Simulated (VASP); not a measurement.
# Hf7SnO15 (a cell with a defect) in VASP: a series of runs, part 2 of 2

VASP 6.6.1. Earlier steps stand in the parts before.

### Step 5. Single point, PBE

Contents of INCAR:

```
PREC = Accurate
ENCUT = 520
EDIFF = 1E-6
ISMEAR = -1
SIGMA = 0.01
LREAL = F
LASPH = T
NELM = 120
ALGO = Normal
ISIF = 2
LWAVE = F
LCHARG = F
GGA = PE
NELECT = 172.0
NBANDS = 104
GGA_COMPAT = F
```

Contents of KPOINTS:

```
regular mesh
0
Gamma
  1 1 1
```

Contents of POSCAR:

```
Hf7SnO15
1.0
   -3.6047748000      3.6047748000      5.2647067900
    3.6047748000     -3.6047748000      5.2647067900
    3.6047748000      3.6047748000     -5.2647067900
Hf Sn O
7 1 15
Direct
   -0.0495684308     -0.0302461420      0.4571646195
    0.0068956407      0.4812882435     -0.0429134991
    0.4921831210     -0.0385465656     -0.0624613221
   -0.0117359840      0.0024460393     -0.0440745979
   -0.0053919105      0.4668749007      0.4728224631
    0.4761658078     -0.0478316969      0.4588558486
    0.4908219804      0.4929874417     -0.0334500785
    0.4507227475      0.4840423047      0.4807422367
    0.1228581420      0.3279468205      0.7152855984
    0.1458610828      0.8303962166      0.3342699799
    0.6211295721      0.8259637271      0.7157473471
    0.5164806364      0.1854943567      0.8478266104
    0.3905242681      0.5862549418      0.2238550380
    0.8522812863      0.1208496030      0.2241961134
    1.0057668275      0.6809108892      0.8241254072
    0.0953489479      0.3913591175      0.2223098652
    0.1828194108      0.9999373068      0.8232869360
    0.6895401724      0.5045474788      0.8274949658
    0.5918764749      0.8848187691      0.2150042771
    0.3379850658      0.1469011456      0.3182330558
    0.3350920056      0.6145854707      0.7184321195
    0.8325840997      0.1189513091      0.7214280071
    0.8061564144      0.6315005663      0.3350278636
```

Launch:

```
cat potpaw_PBE.64/Hf_pv/POTCAR potpaw_PBE.64/Sn_d/POTCAR potpaw_PBE.64/O/POTCAR > POTCAR
mpirun -np 1 vasp_gam > vasp.out
```

It took 2.4 min on 1 thread of Intel Xeon 8259CL, shared host; peak memory 0.41 GiB.

The run converged. Its results:

| Quantity | Value |
| --- | --- |
| Free energy | -231.7191 eV |
| Largest force | 0.179 eV/Å |

Forces on the atoms (eV/Å):
```
Hf   0.041  0.020 -0.048
Hf  -0.006  0.003  0.017
Hf  -0.111 -0.009  0.014
Hf  -0.070 -0.046  0.092
Hf  -0.018  0.088  0.084
Hf  -0.007  0.028 -0.013
Hf   0.017  0.019  0.033
Sn  -0.025  0.006  0.024
O    0.030 -0.024 -0.023
O    0.019  0.000  0.025
O    0.154 -0.012  0.090
O    0.034 -0.022 -0.032
O   -0.011 -0.122  0.113
O    0.043 -0.032 -0.005
O    0.000 -0.002 -0.022
O   -0.007 -0.122 -0.072
O   -0.007  0.012 -0.035
O    0.002  0.155 -0.040
O   -0.011  0.035  0.016
O   -0.111  0.026 -0.127
O    0.128 -0.015 -0.087
O   -0.037  0.023 -0.017
O   -0.048 -0.008  0.014
```

Levels at points of the mesh, in eV from the Fermi level:
```
           k point  band 83  band 84  band 85  band 86  band 87  band 88  band 89  band 90
(0.00, 0.00, 0.00)    -1.01    -0.74    -0.63    -0.34     1.67     3.64     4.20     4.44
```

Caveat: the k points lie up to 1.06 Å⁻¹ apart, too coarse for converged energies, forces and pressures; the cell carries a net charge on a neutralising background, which shifts energy and pressure; the cell is charged against a uniform background, so pressure and absolute levels hang on convention; spin-orbit coupling is left out, which moves the levels of the heavy elements.

### Step 6. Single point, PBE

Contents of INCAR:

```
  PREC = Accurate
  ENCUT = 520
  EDIFF = 1E-6
  ISMEAR = -1
  SIGMA = 0.01
  LREAL = False
  LASPH = True
  NELM = 120
  ALGO = Normal
  ISIF = 2
  LWAVE = False
  LCHARG = True
  GGA = PE
  LELF = True
  LVHAR = True
  NELECT = 172.0
  NBANDS = 104
  GGA_COMPAT = False
```

KPOINTS is that of step 5.

Contents of POSCAR:

```
Hf7SnO15
1.0
   -3.6047748000      3.6047748000      5.2647067900
    3.6047748000     -3.6047748000      5.2647067900
    3.6047748000      3.6047748000     -5.2647067900
Hf Sn O
7 1 15
Direct
   -0.0360878501     -0.0282834791      0.4650695516
    0.0221033842      0.4834580020     -0.0361075261
    0.4957610770     -0.0401902950     -0.0583381797
   -0.0156387487     -0.0046431935     -0.0487610211
    0.0003479919      0.4645324674      0.4739162901
    0.4987300117      0.0314648999      0.5156315174
    0.5014764997      0.5108419946     -0.0070288718
    0.4501365042      0.4835329039      0.4771323024
    0.1238951366      0.3334089182      0.7148393847
    0.1632660243      0.8349787205      0.3366745684
    0.6150395764      0.8268627949      0.7117756704
    0.5297717016      0.1991428646      0.8734682954
    0.3868726928      0.5202320638      0.1963960412
    0.8613014550      0.1168688209      0.2248198695
    0.9858496667      0.6731560693      0.8138036806
    0.0895373764      0.4049384938      0.2310760162
    0.1865690478      0.9883128905      0.8166701565
    0.6629011825      0.4211246366      0.7598546794
    0.5983227225      0.8929769128      0.2276444565
    0.3188092962      0.1432916744      0.2972764068
    0.3461384896      0.6123422202      0.7299747269
    0.8521004348      0.1147977883      0.7292658060
    0.8180920342      0.6414363385      0.3388222754
```

Potentials or basis: VASP PAW PBE potentials, release 64 (Hf_pv, Sn_d, O).

Launch:

```
cat potpaw_PBE.64/Hf_pv/POTCAR potpaw_PBE.64/Sn_d/POTCAR potpaw_PBE.64/O/POTCAR > POTCAR
mpirun -np 1 vasp_gam > vasp.out
```

OUTCAR:

```text
PREC = Accurate
   ENCUT = 520
   EDIFF = 1E-6
   ISMEAR = -1
   LREAL = False
   LASPH = True
   NELM = 120
   ISIF = 2
   GGA = PE
   NELECT = 172.0

 ion  position               nearest neighbor table
   1  0.964  0.972  0.465-  10 2.09  17 2.16  23 2.17   9 2.17  19 2.19  22 2.24  14 2.30   7 3.38
                             4 3.40   2 3.46   3 3.55   5 3.59   6 3.60   3 3.69   5 3.75   6 3.76
   2  0.022  0.483  0.964-   9 2.09  15 2.11  16 2.13  18 2.16  13 2.23  22 2.24  10 2.27   7 3.41
                             8 3.44   5 3.44   1 3.46   4 3.55   6 3.61   6 3.77   4 3.80   1 3.80
   3  0.496  0.960  0.942-  17 2.01  11 2.08  21 2.11  12 2.11  19 2.15  14 2.19   8 3.24   6 3.43
                             7 3.50   1 3.55   4 3.56   5 3.64   1 3.69   5 3.70   4 3.78   7 3.86
   4  0.984  0.995  0.951-  22 2.03  15 2.04  20 2.13  17 2.15  11 2.24  14 2.37  16 2.44   1 3.40
                             6 3.47   8 3.50   5 3.53   2 3.55   3 3.56   5 3.71   6 3.77   3 3.78
   5  0.000  0.465  0.474-  16 2.04  21 2.07  23 2.07  14 2.08  15 2.21   9 2.21   8 3.29   2 3.44
                             7 3.52   4 3.53   1 3.59   3 3.64   3 3.70   4 3.71   7 3.71   1 3.75
   6  0.499  0.031  0.516-  20 2.02  22 2.11  12 2.12  10 2.19  19 2.31  18 2.35  11 2.43   3 3.43
                             7 3.44   8 3.46   4 3.47   1 3.60   2 3.61   1 3.76   7 3.77   4 3.77
   7  0.501  0.511  0.993-  13 2.03  12 2.03  23 2.07  21 2.17   9 2.28  19 2.28  18 2.37   1 3.38
                             2 3.41   6 3.44   3 3.50   8 3.50   5 3.52   5 3.71   6 3.77   3 3.86
   8  0.450  0.484  0.477-  13 2.02  11 2.08  20 2.08  21 2.12  18 2.13  16 2.16   3 3.24   5 3.29
                             2 3.44   6 3.46   7 3.50   4 3.50
   9  0.124  0.333  0.715-   2 2.09   1 2.17   5 2.21   7 2.28
  10  0.163  0.835  0.337-   1 2.09   6 2.19   2 2.27
  11  0.615  0.827  0.712-   3 2.08   8 2.08   4 2.24   6 2.43
  12  0.530  0.199  0.873-   7 2.03   3 2.11   6 2.12
  13  0.387  0.520  0.196-   8 2.02   7 2.03   2 2.23
  14  0.861  0.117  0.225-   5 2.08   3 2.19   1 2.30   4 2.37
  15  0.986  0.673  0.814-   4 2.04   2 2.11   5 2.21
  16  0.090  0.405  0.231-   5 2.04   2 2.13   8 2.16   4 2.44
  17  0.187  0.988  0.817-   3 2.01   4 2.15   1 2.16
  18  0.663  0.421  0.760-   8 2.13   2 2.16   6 2.35   7 2.37
  19  0.598  0.893  0.228-   3 2.15   1 2.19   7 2.28   6 2.31
  20  0.319  0.143  0.297-   6 2.02   8 2.08   4 2.13
  21  0.346  0.612  0.730-   5 2.07   3 2.11   8 2.12   7 2.17
  22  0.852  0.115  0.729-   4 2.03   6 2.11   1 2.24   2 2.24
  23  0.818  0.641  0.339-   7 2.07   5 2.07   1 2.17

  LATTYP: Found a body centered tetragonal cell.
 ALAT       =     7.2095496000
 C/A-ratio  =     1.4604814675

  Lattice vectors:

 A1 = (  -3.6047748000,   3.6047748000,   5.2647067900)
 A2 = (   3.6047748000,  -3.6047748000,   5.2647067900)
 A3 = (   3.6047748000,   3.6047748000,  -5.2647067900)

Analysis of symmetry for initial positions (statically):
=====================================================================
 Subroutine PRICEL returns:
 Original cell was already a primitive cell.

 Routine SETGRP: Setting up the symmetry group for a
 body centered tetragonal supercell.

 Subroutine GETGRP returns: Found  1 space group operations
 (whereof  1 operations were pure point group operations)
 out of a pool of 16 trial point group operations.

The static configuration has the point symmetry C_1 .

Analysis of symmetry for dynamics (positions and initial velocities):
=====================================================================
 Subroutine PRICEL returns:
 Original cell was already a primitive cell.

 Routine SETGRP: Setting up the symmetry group for a
 body centered tetragonal supercell.
[... 107 lines left out ...]
   total plane-waves  NPLWV = 175616
   dimension x,y,z NGX =    56 NGY =   56 NGZ =   56
   dimension x,y,z NGXF=   112 NGYF=  112 NGZF=  112
   ions per type =               7   1  15
   NGX,Y,Z   is equivalent  to a cutoff of  12.70, 12.70, 12.70 a.u.
   NGXF,Y,Z  is equivalent  to a cutoff of  25.41, 25.41, 25.41 a.u.
 SYSTEM =  unknown system
   PREC   = accura    normal or accurate (medium, high low for compatibility)
   ISTART =      0    job   : 0-new  1-cont  2-samecut
   ICHARG =      2    charge: 1-file 2-atom 10-const
   ISPIN  =      1    spin polarized calculation?
   LNONCOLLINEAR =      F non collinear calculations
   LSORBIT =      F    spin-orbit coupling
   LASPH  =      T    aspherical Exc in radial PAW
   ENCUT  =  520.0 eV  38.22 Ry    6.18 a.u.  13.63 13.63 13.63*2*pi/ulx,y,z
   NELM   =    120;   NELMIN=  2; NELMDL= -5     # of ELM steps
   EDIFF  = 0.1E-05   stopping-criterion for ELM
   LREAL  =      F    real-space projection
   EDIFFG = 0.1E-04   stopping-criterion for IOM
   NSW    =      0    number of steps for IOM
   IBRION =     -1    ionic relax: 0-MD 1-quasi-New 2-CG
   NFREE  =      0    steps in history (QN), initial steepest desc. (CG)
   ISIF   =      2    stress and relaxation
   ISYM   =      2    0-nonsym 1-usesym 2-fastsym
   POTIM  = 0.5000    time-step for ionic-motion
   TEBEG  =    0.0;   TEEND  =   0.0 temperature during run
   PSTRESS=    0.0 pullay stress
   NELECT =     172.0000    total number of electrons
   NUPDOWN=      -1.0000    fix difference up-down
   EMIN   =  10.00;   EMAX   =-10.00  energy-range for DOS
   EFERMI =   0.00;   METHOD = LEGACY
   ISMEAR =    -1;   SIGMA  =   0.01  broadening in eV -4-tet -1-fermi 0-gaus
   EFERMI_NEDOS =   21; number of points for ismear=-14 and -15
   IALGO  =     38    algorithm
   IMIX   =      4    mixing-type and parameters
     AMIX     =   0.40;   BMIX     =  1.00
     AMIX_MAG =   1.60;   BMIX_MAG =  1.00
  volume/ion in A,a.u.               =      11.90        80.29
  Fermi-wavevector in a.u.,A,eV,Ry     =   1.402343  2.650043 26.756742  1.966565
  Thomas-Fermi vector in A             =   2.525114
   LORBIT       =      0    0 simple, 1 ext, 2 COOP (PROOUT), +10 PAW based schemes
   GGA     = PE    functional components
   LHFCALC =     F    Hartree Fock is set to
   AEXX    =    0.0000 exact exchange contribution
   IVDW    =     0    specifies the selected vdW correction
   LEPSILON=     F    determine dielectric tensor
   LRPA    =     F    only Hartree local field effects (RPA)
 non-spin polarized calculation
  energy-cutoff  :      520.00
  volume of cell :      273.65
 maximum number of plane-waves:      3684
 NGX is ok and might be reduce to    54
   NGX = 27   NGY = 27   NGZ = 27

 number of electron     171.9999999 magnetization

 Free energy of the ion-electron system (eV)
  ---------------------------------------------------
  ext. energy  EPLUGINS =         0.00000000
  ---------------------------------------------------
  free energy    TOTEN  =      -231.38506255 eV

  energy without entropy =     -231.38506255  energy(sigma->0) =     -231.38506255

 E-fermi :   3.8578     XC(G=0): -11.2652

 val. band max:        3.5153216528   @ k =   0.0000   0.0000   0.0000
 cond. band min:       6.1627710012   @ k =   0.0000   0.0000   0.0000
 fundamental gap:      2.6474493484
 Fermi energy:         3.8577823953

 k-point     1 :       0.0000    0.0000    0.0000
  band No.  band energies     occupation
      1     -26.1535      2.00000
      2     -26.1120      2.00000
      3     -26.0673      2.00000
      4     -26.0132      2.00000
      5     -25.9785      2.00000
      6     -25.9237      2.00000
[... 90 lines left out ...]
     97       9.2193      0.00000
     98       9.2959      0.00000
 [bands above 98 left out]

------------------------ aborting loop because EDIFF is reached ----------------------------------------

  FORCE on cell =-STRESS in cart. coord.  units (eV):
  Direction    XX          YY          ZZ          XY          YZ          ZX
  --------------------------------------------------------------------------------------
  -------------------------------------------------------------------------------------
  Total      -16.1986798    -16.3887809    -22.2250968      2.0675338      3.2443607     -1.1233584
  in kB      -94.8417912    -95.9548158   -130.1259124     12.1052217     18.9954356     -6.5771611
  external PRESSURE =    -106.9741731 kB  Pullay stress =       0.0000000 kB

 VOLUME and BASIS-vectors are now :
 -----------------------------------------------------------------------------
  energy-cutoff  :      520.00
  volume of cell :      273.65
      direct lattice vectors                 reciprocal lattice vectors
    -3.604774800  3.604774800  5.264706790     0.000000000  0.138704920  0.094972051
     3.604774800 -3.604774800  5.264706790     0.138704920  0.000000000  0.094972051
     3.604774800  3.604774800 -5.264706790     0.138704920  0.138704920  0.000000000

 POSITION                                       TOTAL-FORCE (eV/Angst)
 -----------------------------------------------------------------------------------
      1.70460      1.64834      7.74206         0.046772      0.049013     -0.088819
      5.13769      1.81154     -2.41298        -0.071257      0.040070     -0.038963
      5.06727      1.72169      2.70558        -0.096330     -0.019906      0.022812
      3.46864      3.38937      5.41464        -0.043382     -0.036793      0.086140
      3.38164      0.03508     -0.04757        -0.056036      0.055484      0.095129
      0.17435      3.54312      0.07667         0.091481      0.068855      0.044347
[... 15 lines left out ...]
     -0.02897      5.28665      1.25106        -0.002248      0.009980     -0.022454
      0.58457      1.85818      5.90019        -0.029999     -0.014871      0.003142
 -----------------------------------------------------------------------------------
    total drift:                               -0.000067     -0.000235      0.000022

  FREE ENERGIE OF THE ION-ELECTRON SYSTEM (eV)
  ---------------------------------------------------
  free  energy   TOTEN  =      -231.3850625451 eV

  energy  without entropy=     -231.3850625451  energy(sigma->0) =     -231.38506255
```

Run time: 2.4 min. Hardware: 1 thread of Intel Xeon 8259CL, shared host; peak memory 0.41 GiB.

What came out:

* Free energy: -231.3851 eV
* Largest force: 0.272 eV/Å

Forces in eV/Å, atoms in the order of the input:
```
Hf   0.047  0.049 -0.089
Hf  -0.071  0.040 -0.039
Hf  -0.096 -0.020  0.023
Hf  -0.043 -0.037  0.086
Hf  -0.056  0.055  0.095
Hf   0.091  0.069  0.044
Hf   0.032  0.056 -0.067
Sn   0.000 -0.041  0.002
O    0.014 -0.043 -0.013
O    0.051 -0.036  0.002
O    0.158  0.049  0.061
O    0.005 -0.047 -0.011
O   -0.033 -0.205  0.175
O    0.031 -0.025  0.008
O    0.000  0.030 -0.018
O    0.022 -0.083 -0.062
O   -0.034  0.002 -0.001
O   -0.023  0.138 -0.025
O   -0.069  0.013  0.048
O   -0.106  0.028 -0.115
O    0.112  0.013 -0.085
O   -0.002  0.010 -0.022
O   -0.030 -0.015  0.003
```

Caveat: the k points lie up to 1.06 Å⁻¹ apart, too coarse for converged energies, forces and pressures; the cell carries a net charge on a neutralising background, which shifts energy and pressure; the cell is charged against a uniform background, so pressure and absolute levels hang on convention; spin-orbit coupling is left out, which moves the levels of the heavy elements.

### Step 7. Single point, PBE

Contents of INCAR:

```
ALGO = Normal
EDIFF = 1E-6
ENCUT = 520
GGA = PE
GGA_COMPAT = F
ISIF = 2
ISMEAR = -1
LASPH = T
LCHARG = F
LREAL = F
LWAVE = F
NBANDS = 104
NELECT = 172.0
NELM = 120
PREC = Accurate
SIGMA = 0.01
```

Contents of KPOINTS:

```
k-points
0
Gamma
  1 1 1
```

Contents of POSCAR:

```
Hf7SnO15
1.0
   -3.6047748000      3.6047748000      5.2647067900
    3.6047748000     -3.6047748000      5.2647067900
    3.6047748000      3.6047748000     -5.2647067900
Hf Sn O
7 1 15
Direct
   -0.0342966224     -0.0226295968      0.4688614667
    0.0025567634      0.4870516617     -0.0392143776
    0.4935801866     -0.0331665883     -0.0538684136
   -0.0175780979      0.0003022146     -0.0475748166
   -0.0029684316      0.4742305879      0.4780262556
    0.4939033583      0.0237412555      0.5061488168
    0.5054180409      0.5035987871     -0.0052630195
    0.4490507394      0.4833560725      0.4842604870
    0.1350172728      0.3500269594      0.7469957624
    0.1684106586      0.8217853160      0.3250440222
    0.6115379446      0.8278421642      0.7139691500
    0.5304953259      0.1892307342      0.8540625062
    0.4726796709      0.4529280903      0.2187423747
    0.8642520240      0.1268055406      0.2384097614
    0.9771397360      0.6744765849      0.8038276067
    0.0969258178      0.4038208560      0.2274068549
    0.1832119664      0.9870388796      0.8145596224
    0.6664898272      0.4308454258      0.7699191084
    0.5974129689      0.8892422948      0.2275900841
    0.3103231661      0.1425337663      0.3040287010
    0.3416054944      0.6159534231      0.7322067664
    0.8488430871      0.1117165959      0.7223657911
    0.8401833725      0.6470062564      0.3240393824
```

Launch:

```
cat potpaw_PBE.64/Hf_pv/POTCAR potpaw_PBE.64/Sn_d/POTCAR potpaw_PBE.64/O/POTCAR > POTCAR
mpirun -np 1 vasp_gam > vasp.out
```

It took 1.8 min on 1 thread of Intel Xeon 8259CL, shared host; peak memory 0.41 GiB.

Results (log left out):

```yaml
Free_energy: -230.9280 eV
Largest_force: 0.237 eV/Å
```

Forces on the atoms (eV/Å):
```
Hf   0.047  0.054 -0.142
Hf  -0.037 -0.034 -0.036
Hf  -0.085 -0.047  0.022
Hf  -0.066 -0.021  0.108
Hf  -0.011  0.053  0.095
Hf   0.108  0.028  0.027
Hf  -0.033  0.116 -0.076
Sn   0.001  0.015 -0.005
O    0.036 -0.027 -0.014
O   -0.003 -0.019  0.029
O    0.160  0.030  0.066
O   -0.019 -0.064 -0.007
O   -0.097 -0.108  0.187
O    0.042 -0.014 -0.003
O   -0.004  0.010  0.004
O    0.010 -0.130 -0.070
O   -0.023  0.002 -0.005
O   -0.002  0.149 -0.009
O   -0.030  0.006  0.029
O   -0.097  0.035 -0.127
O    0.109 -0.018 -0.066
O   -0.012  0.012 -0.030
O    0.004 -0.029  0.021
```

Levels at points of the mesh, in eV from the Fermi level:
```tsv
k point	band 82	band 83	band 84	band 85	band 86	band 87	band 88	band 89	band 90	band 91
(0.00, 0.00, 0.00)	-1.11	-0.92	-0.53	-0.50	-0.27	3.06	3.97	4.15	4.24	4.37
```

Caveat: the k points lie up to 1.06 Å⁻¹ apart, too coarse for converged energies, forces and pressures; the cell carries a net charge on a neutralising background, which shifts energy and pressure; the cell is charged against a uniform background, so pressure and absolute levels hang on convention; spin-orbit coupling is left out, which moves the levels of the heavy elements.
